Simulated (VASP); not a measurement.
**LaAl2: equation of state with PBE**

Crystal: LaAl2.

```
CELL_PARAMETERS angstrom
0.00000 4.06446 4.06446
4.06446 0.00000 4.06446
4.06446 4.06446 0.00000
ATOMIC_POSITIONS crystal
La 0.75000 0.75000 0.75000
La 0.50000 0.50000 0.50000
Al 0.12500 0.12500 0.62500
Al 0.12500 0.62500 0.12500
Al 0.62500 0.12500 0.12500
Al 0.12500 0.12500 0.12500
```

The cell comes from a database or a generator and needn't be the stable form of this composition.

```yaml
Program: VASP 6.6.1
Task: equation of state
Functional: PBE
Potentials_or_basis: VASP PAW PBE potentials, release 64 (La, Al)
Cutoff: 520 eV
k_mesh: 6 × 6 × 6
Occupations: fermi-dirac, width 0.05 eV
Spin: no spin polarisation
Further_INCAR_settings: ALGO = Normal; EDIFF = 1e-07; NBANDS = 26
```

```
Equilibrium volume                      : 22.53 Å³/atom
Bulk modulus                            : 66 GPa
Pressure derivative of the bulk modulus : 3.8
```

Energy against volume, from the lowest point:
```tsv
volume (Å³/atom)	energy (meV/atom)
21.039	22.68
21.486	10.65
21.934	3.23
22.381	0.00
22.829	0.58
23.277	4.62
23.724	11.81
```

All runs of the series together: 6.1 min on 1 thread of Intel(R) Xeon(R) 6975P-C (Granite Rapids) (shared host).

The run has no spin-orbit coupling, so splittings on La are missing.
